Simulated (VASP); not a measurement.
Set up this calculation in VASP 6.6.1, as the native input.

| Property | Result |
| --- | --- |
| Task | single point |
| Functional | PBE |
| Potentials or basis | VASP PAW PBE potentials, release 64 (Zn, Ag) |
| Cutoff | 520 eV |
| k mesh | 8 × 6 × 1 |
| Occupations | fermi-dirac, width 0.05 eV |
| Spin | no spin polarisation |
| Dipole correction | yes |
| Further INCAR settings | ALGO = Normal; EDIFF = 1e-07; NBANDS = 68 |

The structure of ZnAg lies in POSCAR:

```
ZnAg
1.0
    3.1560000000      0.0000000000      0.0000000000
    0.0000000000      4.4632580028      0.0000000000
    0.0000000000      0.0000000000     23.9265160057
Zn Ag
5 5
Direct
    0.5000000000      0.0000000000      0.3134597615
    0.5000000000      0.5000000000      0.4067298807
    0.5000000000      0.0000000000      0.5000000000
    0.5000000000      0.5000000000      0.5932701193
    0.5000000000      0.0000000000      0.6865402385
    0.0000000000      0.5000000000      0.3134597615
    0.0000000000      0.0000000000      0.4067298807
    0.0000000000      0.5000000000      0.5000000000
    0.0000000000      0.0000000000      0.5932701193
    0.0000000000      0.5000000000      0.6865402385
```

The cell isn't the ideal one: the (1 1 0) slab of ZnAg, cut from the database cell, not relaxed.

One way to write it, as run:

INCAR

```
  PREC = Accurate
  ENCUT = 520
  EDIFF = 1E-7
  ISMEAR = -1
  SIGMA = 0.05
  LREAL = False
  LASPH = True
  NELM = 60
  ALGO = Normal
  ISIF = 2
  LWAVE = False
  LCHARG = False
  LDIPOL = True
  IDIPOL = 3
  DIPOL = 0.5 0.5 0.500
  GGA = PE
  NBANDS = 68
```

KPOINTS

```
Automatic mesh
0
Gamma
  8 6 1
```

Potentials or basis: VASP PAW PBE potentials, release 64 (Zn, Ag).

Launch:

```console
$ cat potpaw_PBE.64/Zn/POTCAR potpaw_PBE.64/Ag/POTCAR > POTCAR
$ mpirun -np 1 vasp_std > vasp.out
```

Results of the run:

```json
{
 "Largest force": "0.236 eV/Å",
 "Band gap on the k mesh": "none (metal or under the smearing width)"
}
```

Run time: 9.7 min on 1 thread of Intel(R) Xeon(R) Platinum 8488C (Sapphire Rapids) (shared host), peak memory 0.61 GiB.
